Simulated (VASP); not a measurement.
# Sr3SbP (P4/mmm) in VASP: a series of runs

The runs below take Sr3SbP through single point, with PBEsol.

All numbers are computed with VASP 6.6.1; they aren't measurements. Logs are shortened: lines on timing, memory, paths and dates and some standing lists are left out, and cuts for length are marked.

## Step 1: The cell of the first run

It takes space group P4/mmm (No. 123, tetragonal). Conventional cell: a = 5.912 Å, b = 5.912 Å, c = 5.568 Å, α = 90.00°, β = 90.00°, γ = 90.00°. Within 3.9 Å of Sr (site symmetry mmm) lie 2 P at 2.96 Å. Within 3.7 Å of Sr (site symmetry 4/mmm) lie 2 P at 2.78 Å. Within 5.3 Å of Sb (site symmetry 4/mmm) lie 12 Sr at 4.06 to 4.18 Å and 8 P at 5.02 Å. Within 3.7 Å of P (site symmetry 4/mmm) lie 6 Sr at 2.78 to 2.96 Å.

## Step 2: Single point, PBEsol (strain +0.030 along x and y, -0.030 along z)

INCAR reads:

```
SYSTEM = Sr3SbP
ALGO     = Fast           ! electronic algorithm
EDIFF    = 1E-7           ! SCF threshold, eV
ENCUT    = 520            ! plane-wave cutoff, eV
GGA      = PS             ! functional
ISIF     = 2              ! what is computed and relaxed
ISMEAR   = 0              ! smearing method
LASPH    = .TRUE.         ! aspherical terms in the spheres
LCHARG   = .FALSE.        ! write CHGCAR
LREAL    = .FALSE.        ! projectors in reciprocal space
LWAVE    = .FALSE.        ! write WAVECAR
NBANDS   = 28             ! bands
NELM     = 60             ! most SCF steps
PREC     = Accurate       ! precision mode
SIGMA    = 0.03           ! smearing width, eV
```

KPOINTS reads:

```
k-points
0
G
  6 6 6
  0 0 0
```

POSCAR reads:

```
Sr3SbP
1.0
    5.9122000000      0.0000000000      0.0000000000
    0.0000000000      5.9122000000      0.0000000000
    0.0000000000      0.0000000000      5.5678000000
Sr Sb P
3 1 1
Direct
    0.0000000000      0.5000000000      0.5000000000
    0.5000000000      0.0000000000      0.5000000000
    0.5000000000      0.5000000000      0.0000000000
    0.0000000000      0.0000000000      0.0000000000
    0.5000000000      0.5000000000      0.5000000000
```

Potentials or basis: VASP PAW PBE potentials, release 64 (Sr_sv, Sb, P).

Run with:

```sh
> cat potpaw_PBE.64/Sr_sv/POTCAR potpaw_PBE.64/Sb/POTCAR potpaw_PBE.64/P/POTCAR > POTCAR
> mpirun -np 1 vasp_std > vasp.out
```

OUTCAR:

```text
SYSTEM = Sr3SbP
   EDIFF = 1E-7
   ENCUT = 520
   GGA = PS
   ISIF = 2
   ISMEAR = 0
   LASPH = .TRUE.
   LREAL = .FALSE.
   NELM = 60
   PREC = Accurate

 ion  position               nearest neighbor table
   1  0.000  0.500  0.500-   5 2.96   5 2.96   3 4.06   3 4.06   4 4.06   4 4.06   4 4.06   3 4.06
                             4 4.06   3 4.06   2 4.18   2 4.18   2 4.18   2 4.18
   2  0.500  0.000  0.500-   5 2.96   5 2.96   3 4.06   3 4.06   4 4.06   3 4.06   4 4.06   3 4.06
                             4 4.06   4 4.06   1 4.18   1 4.18   1 4.18   1 4.18
   3  0.500  0.500  0.000-   5 2.78   5 2.78   1 4.06   1 4.06   2 4.06   2 4.06   2 4.06   2 4.06
                             1 4.06   1 4.06   4 4.18   4 4.18   4 4.18   4 4.18
   4  0.000  0.000  0.000-   1 4.06   2 4.06   1 4.06   2 4.06   1 4.06   1 4.06   2 4.06   2 4.06
                             3 4.18   3 4.18   3 4.18   3 4.18
   5  0.500  0.500  0.500-   3 2.78   3 2.78   1 2.96   2 2.96   2 2.96   1 2.96

  LATTYP: Found a simple tetragonal cell.
 ALAT       =     5.9122000000
 C/A-ratio  =     0.9417475728

  Lattice vectors:

 A1 = (   5.9122000000,   0.0000000000,   0.0000000000)
 A2 = (   0.0000000000,   5.9122000000,   0.0000000000)
 A3 = (   0.0000000000,   0.0000000000,   5.5678000000)

Analysis of symmetry for initial positions (statically):
=====================================================================
 Subroutine PRICEL returns:
 Original cell was already a primitive cell.

 Routine SETGRP: Setting up the symmetry group for a
 simple tetragonal supercell.

 Subroutine GETGRP returns: Found 16 space group operations
 (whereof 16 operations were pure point group operations)
 out of a pool of 16 trial point group operations.

The static configuration has the point symmetry D_4h.

Analysis of symmetry for dynamics (positions and initial velocities):
=====================================================================
 Subroutine PRICEL returns:
 Original cell was already a primitive cell.

 Routine SETGRP: Setting up the symmetry group for a
 simple tetragonal supercell.

 Subroutine GETGRP returns: Found 16 space group operations
 (whereof 16 operations were pure point group operations)
 out of a pool of 16 trial point group operations.

The dynamic configuration has the point symmetry D_4h.

 Subroutine INISYM returns: Found 16 space group operations
 (whereof 16 operations are pure point group operations),
 and found     1 'primitive' translations

----------------------------------------------------------------------------------------

                                     Primitive cell

  volume of cell :     194.6175

  direct lattice vectors                    reciprocal lattice vectors
     5.912200000  0.000000000  0.000000000     0.169141775  0.000000000  0.000000000
     0.000000000  5.912200000  0.000000000     0.000000000  0.169141775  0.000000000
     0.000000000  0.000000000  5.567800000     0.000000000  0.000000000  0.179604152

  length of vectors
     5.912200000  5.912200000  5.567800000     0.169141775  0.169141775  0.179604152

  position of ions in fractional coordinates (direct lattice)
     0.000000000  0.500000000  0.500000000
     0.500000000  0.000000000  0.500000000
     0.500000000  0.500000000  0.000000000
     0.000000000  0.000000000  0.000000000
     0.500000000  0.500000000  0.500000000

  ion indices of the primitive-cell ions
   primitive index   ion index
                 1           1
                 2           2
                 3           3
                 4           4
                 5           5

----------------------------------------------------------------------------------------

 KPOINTS: k-points

Automatic generation of k-mesh.
 Grid dimensions read from file:
 generate k-points for:    6    6    6

 Generating k-lattice:

  Cartesian coordinates                     Fractional coordinates (reciprocal lattice)
     0.028190296  0.000000000  0.000000000     0.166666667  0.000000000  0.000000000
     0.000000000  0.028190296  0.000000000     0.000000000  0.166666667  0.000000000
     0.000000000  0.000000000  0.029934025     0.000000000  0.000000000  0.166666667

  Length of vectors
     0.028190296  0.028190296  0.029934025

  Shift w.r.t. Gamma in fractional coordinates (k-lattice)
     0.000000000  0.000000000  0.000000000

 Subroutine IBZKPT returns following result:
 ===========================================

 Found     40 irreducible k-points:

 Following reciprocal coordinates:
            Coordinates               Weight
  0.000000  0.000000  0.000000      1.000000
  0.166667  0.000000  0.000000      4.000000
  0.333333  0.000000  0.000000      4.000000
  0.500000  0.000000  0.000000      2.000000
  0.166667  0.166667  0.000000      4.000000
  0.333333  0.166667  0.000000      8.000000
[... 16 lines left out ...]
  0.333333  0.000000  0.333333      8.000000
  0.500000  0.000000  0.333333      4.000000
 [... further k-points ...]
   k-points           NKPTS =     40   k-points in BZ     NKDIM =     40   number of bands    NBANDS=     28
   number of dos      NEDOS =    301   number of ions     NIONS =      5
   total plane-waves  NPLWV =  96768
   dimension x,y,z NGX =    48 NGY =   48 NGZ =   42
   dimension x,y,z NGXF=    96 NGYF=   96 NGZF=   84
   ions per type =               3   1   1
   NGX,Y,Z   is equivalent  to a cutoff of  13.50, 13.50, 12.54 a.u.
   NGXF,Y,Z  is equivalent  to a cutoff of  26.99, 26.99, 25.08 a.u.
 SYSTEM =  Sr3SbP
   PREC   = accura    normal or accurate (medium, high low for compatibility)
   ISTART =      0    job   : 0-new  1-cont  2-samecut
   ICHARG =      2    charge: 1-file 2-atom 10-const
   ISPIN  =      1    spin polarized calculation?
   LNONCOLLINEAR =      F non collinear calculations
   LSORBIT =      F    spin-orbit coupling
   LASPH  =      T    aspherical Exc in radial PAW
   ENCUT  =  520.0 eV  38.22 Ry    6.18 a.u.  10.99 10.99 10.35*2*pi/ulx,y,z
   NELM   =     60;   NELMIN=  2; NELMDL= -5     # of ELM steps
   EDIFF  = 0.1E-06   stopping-criterion for ELM
   LREAL  =      F    real-space projection
   EDIFFG = 0.1E-05   stopping-criterion for IOM
   NSW    =      0    number of steps for IOM
   IBRION =     -1    ionic relax: 0-MD 1-quasi-New 2-CG
   NFREE  =      0    steps in history (QN), initial steepest desc. (CG)
   ISIF   =      2    stress and relaxation
   ISYM   =      2    0-nonsym 1-usesym 2-fastsym
   POTIM  = 0.5000    time-step for ionic-motion
   TEBEG  =    0.0;   TEEND  =   0.0 temperature during run
   PSTRESS=    0.0 pullay stress
   NELECT =      40.0000    total number of electrons
   NUPDOWN=      -1.0000    fix difference up-down
   EMIN   =  10.00;   EMAX   =-10.00  energy-range for DOS
   EFERMI =   0.00;   METHOD = LEGACY
   ISMEAR =     0;   SIGMA  =   0.03  broadening in eV -4-tet -1-fermi 0-gaus
   EFERMI_NEDOS =   21; number of points for ismear=-14 and -15
   IALGO  =     68    algorithm
   IMIX   =      4    mixing-type and parameters
     AMIX     =   0.40;   BMIX     =  1.00
     AMIX_MAG =   1.60;   BMIX_MAG =  1.00
  volume/ion in A,a.u.               =      38.92       262.67
  Fermi-wavevector in a.u.,A,eV,Ry     =   0.966127  1.825715 12.699696  0.933401
  Thomas-Fermi vector in A             =   2.095902
   LORBIT       =      0    0 simple, 1 ext, 2 COOP (PROOUT), +10 PAW based schemes
   GGA     = PS    functional components
   LHFCALC =     F    Hartree Fock is set to
   AEXX    =    0.0000 exact exchange contribution
   IVDW    =     0    specifies the selected vdW correction
   LEPSILON=     F    determine dielectric tensor
   LRPA    =     F    only Hartree local field effects (RPA)
 non-spin polarized calculation
 RMM-DIIS sequential band-by-band and
 Gauss-broadening in eV      SIGMA  =   0.03
  energy-cutoff  :      520.00
  volume of cell :      194.62
 maximum number of plane-waves:      5296
 NGX is ok and might be reduce to    48
   NGX = 21   NGY = 21   NGZ = 21

 number of electron      40.0000001 magnetization

 Free energy of the ion-electron system (eV)
  ---------------------------------------------------
  ext. energy  EPLUGINS =         0.00000000
  ---------------------------------------------------
  free energy    TOTEN  =       -20.24900424 eV

  energy without entropy =      -20.24885544  energy(sigma->0) =      -20.24892984

 E-fermi :   2.4554     XC(G=0):  -8.1980

 val. band max:        2.4485787256   @ k =   0.0000   0.0000   0.0000
 cond. band min:       2.4622374136   @ k =   0.0000   0.0000   0.0000
 fundamental gap:      0.0136586880
 Fermi energy:         2.4554080698

 k-point     1 :       0.0000    0.0000    0.0000
  band No.  band energies     occupation
      1     -33.3023      2.00000
      2     -33.2877      2.00000
      3     -33.0606      2.00000
      4     -15.4302      2.00000
      5     -15.4068      2.00000
      6     -15.4068      2.00000
[... 20 lines left out ...]
     27       6.3263      0.00000
     28       6.4910      0.00000

 k-point     2 :       0.1667    0.0000    0.0000
  band No.  band energies     occupation
      1     -33.3013      2.00000
      2     -33.2886      2.00000
      3     -33.0607      2.00000
      4     -15.4239      2.00000
      5     -15.3981      2.00000
      6     -15.3978      2.00000
[... 20 lines left out ...]
     27       5.9652      0.00000
     28       6.5386      0.00000

 k-point     3 :       0.3333    0.0000    0.0000
  band No.  band energies     occupation
      1     -33.2985      2.00000
      2     -33.2912      2.00000
      3     -33.0609      2.00000
      4     -15.4088      2.00000
      5     -15.3745      2.00000
      6     -15.3743      2.00000
[... 616 lines left out ...]
      3     -33.0610      2.00000
      4     -15.4191      2.00000
      5     -15.3859      2.00000
      6     -15.3743      2.00000
[... 20 lines left out ...]
     27       5.5909      0.00000
     28       6.1912      0.00000

 k-point    24 :       0.5000    0.0000    0.3333
  band No.  band energies     occupation
      1     -33.2946      2.00000
      2     -33.2944      2.00000
      3     -33.0610      2.00000
      4     -15.4106      2.00000
      5     -15.4033      2.00000
      6     -15.3633      2.00000
[... 20 lines left out ...]
     27       5.8542      0.00000
     28       6.0978      0.00000

 [... further k-points ...]

------------------------ aborting loop because EDIFF is reached ----------------------------------------

  FORCE on cell =-STRESS in cart. coord.  units (eV):
  Direction    XX          YY          ZZ          XY          YZ          ZX
  --------------------------------------------------------------------------------------
  -------------------------------------------------------------------------------------
  Total       -4.0096336     -4.0096336      1.4826811      0.0000000      0.0000000      0.0000000
  in kB      -33.0090792    -33.0090792     12.2060874      0.0000000      0.0000000      0.0000000
  external PRESSURE =     -17.9373570 kB  Pullay stress =       0.0000000 kB

 VOLUME and BASIS-vectors are now :
 -----------------------------------------------------------------------------
  energy-cutoff  :      520.00
  volume of cell :      194.62
      direct lattice vectors                 reciprocal lattice vectors
     5.912200000  0.000000000  0.000000000     0.169141775  0.000000000  0.000000000
     0.000000000  5.912200000  0.000000000     0.000000000  0.169141775  0.000000000
     0.000000000  0.000000000  5.567800000     0.000000000  0.000000000  0.179604152

 POSITION                                       TOTAL-FORCE (eV/Angst)
 -----------------------------------------------------------------------------------
      0.00000      2.95610      2.78390         0.000000      0.000000      0.000000
      2.95610      0.00000      2.78390         0.000000      0.000000      0.000000
      2.95610      2.95610      0.00000         0.000000      0.000000      0.000000
      0.00000      0.00000      0.00000         0.000000      0.000000      0.000000
      2.95610      2.95610      2.78390         0.000000      0.000000      0.000000
 -----------------------------------------------------------------------------------
    total drift:                                0.000000      0.000000     -0.000000

  FREE ENERGIE OF THE ION-ELECTRON SYSTEM (eV)
  ---------------------------------------------------
  free  energy   TOTEN  =       -20.2490042449 eV

  energy  without entropy=      -20.2488554403  energy(sigma->0) =      -20.24892984
```

Run time: 7.8 min. Hardware: 1 thread of Oxide Virtual Turin-like, shared host; peak memory 0.4 GiB.

What came out:

* Free energy: -20.2490 eV
* Pressure: -1.8 GPa
* Band gap on the k mesh: 0.01 eV

Stress tensor (GPa, compression positive):
```
-3.30  0.00  0.00
 0.00 -3.30  0.00
 0.00  0.00  1.22
```

Levels at points of the mesh, in eV from the valence-band top:
```tsv
k point	band 18	band 19	band 20	band 21	band 22	band 23
(0.00, 0.00, 0.00)	-0.18	-0.18	0.00	0.01	0.44	0.76
(0.50, 0.00, 0.00)	-0.98	-0.93	-0.72	1.26	1.27	1.65
(0.50, 0.50, 0.00)	-1.20	-1.19	-0.79	1.51	1.97	1.97
(0.00, 0.00, 0.50)	-1.45	-0.94	-0.94	1.17	1.36	1.51
(0.50, 0.00, 0.50)	-1.23	-1.22	-0.97	1.62	1.81	1.88
(0.50, 0.50, 0.50)	-1.29	-1.25	-1.25	1.56	1.91	1.91
```

Caveat: the cell differs from its parent crystal (strain +0.030 along x and y, -0.030 along z); semilocal functionals underestimate gaps, and a narrow one can read as zero; the PAW data sets were made with another functional, which shifts forces and pressure a little; spin-orbit coupling is left out, which moves the levels of the heavy elements. A k mesh can miss the band edges.

## Step 3: Single point, PBEsol (strain -0.030 along x and y, +0.030 along z)

INCAR reads:

```
SYSTEM = Sr3SbP
PREC = Accurate ; ENCUT = 520
EDIFF = 1E-7 ; ISMEAR = 0
SIGMA = 0.03 ; LREAL = .False.
LASPH = .True. ; NELM = 80
ALGO = Normal ; ISIF = 2
LWAVE = .False. ; LCHARG = .False.
GGA = PS ; NBANDS = 28
```

KPOINTS reads:

```
regular mesh
0
Gamma
  6 6 6
  0 0 0
```

POSCAR: that of step 2 with these lines changed.

```diff
@@ -2,5 +2,5 @@
 1.0
-    5.9122000000      0.0000000000      0.0000000000
-    0.0000000000      5.9122000000      0.0000000000
-    0.0000000000      0.0000000000      5.5678000000
+    5.5678000000      0.0000000000      0.0000000000
+    0.0000000000      5.5678000000      0.0000000000
+    0.0000000000      0.0000000000      5.9122000000
 Sr Sb P
```

Potentials or basis: VASP PAW PBE potentials, release 64 (Sr_sv, Sb, P).

Run with:

```sh
> cat potpaw_PBE.64/Sr_sv/POTCAR potpaw_PBE.64/Sb/POTCAR potpaw_PBE.64/P/POTCAR > POTCAR
> mpirun -np 1 vasp_std > vasp.out
```

Wall time 4.1 min (1 thread of Oxide Virtual Turin-like, shared host); peak memory 0.37 GiB.

The run converged. Its results:

| Quantity | Value |
| --- | --- |
| Free energy | -20.3269 eV |
| Pressure | 0.0 GPa |
| Band gap on the k mesh | 0.12 eV |

Stress tensor (GPa, compression positive):
```
 1.57  0.00  0.00
 0.00  1.57  0.00
 0.00  0.00 -3.21
```

Levels at points of the mesh, in eV from the valence-band top:
| k point | band 16 | band 17 | band 18 | band 19 | band 20 | band 21 | band 22 | band 23 | band 24 | band 25 |
| --- | --- | --- | --- | --- | --- | --- | --- | --- | --- | --- |
| (0.00, 0.00, 0.00) | -1.08 | -1.08 | -0.19 | 0.00 | 0.00 | 0.12 | 0.55 | 0.69 | 0.93 | 0.93 |
| (0.50, 0.00, 0.00) | -2.19 | -1.46 | -1.11 | -1.06 | -0.86 | 1.25 | 1.31 | 1.66 | 2.66 | 2.85 |
| (0.50, 0.50, 0.00) | -2.99 | -1.73 | -1.30 | -1.30 | -1.09 | 1.81 | 1.86 | 1.86 | 2.11 | 2.83 |
| (0.00, 0.00, 0.50) | -2.22 | -0.99 | -0.99 | -0.83 | -0.83 | 1.18 | 1.56 | 1.61 | 2.30 | 2.76 |
| (0.50, 0.00, 0.50) | -2.96 | -1.30 | -1.28 | -1.27 | -0.92 | 1.68 | 1.95 | 2.01 | 2.31 | 2.54 |
| (0.50, 0.50, 0.50) | -2.95 | -2.94 | -1.32 | -1.32 | -1.27 | 1.73 | 1.73 | 2.14 | 2.52 | 2.97 |

Caveat: the cell differs from its parent crystal (strain -0.030 along x and y, +0.030 along z); semilocal functionals underestimate gaps, and a narrow one can read as zero; the PAW data sets were made with another functional, which shifts forces and pressure a little; spin-orbit coupling is left out, which moves the levels of the heavy elements. A k mesh can miss the band edges.
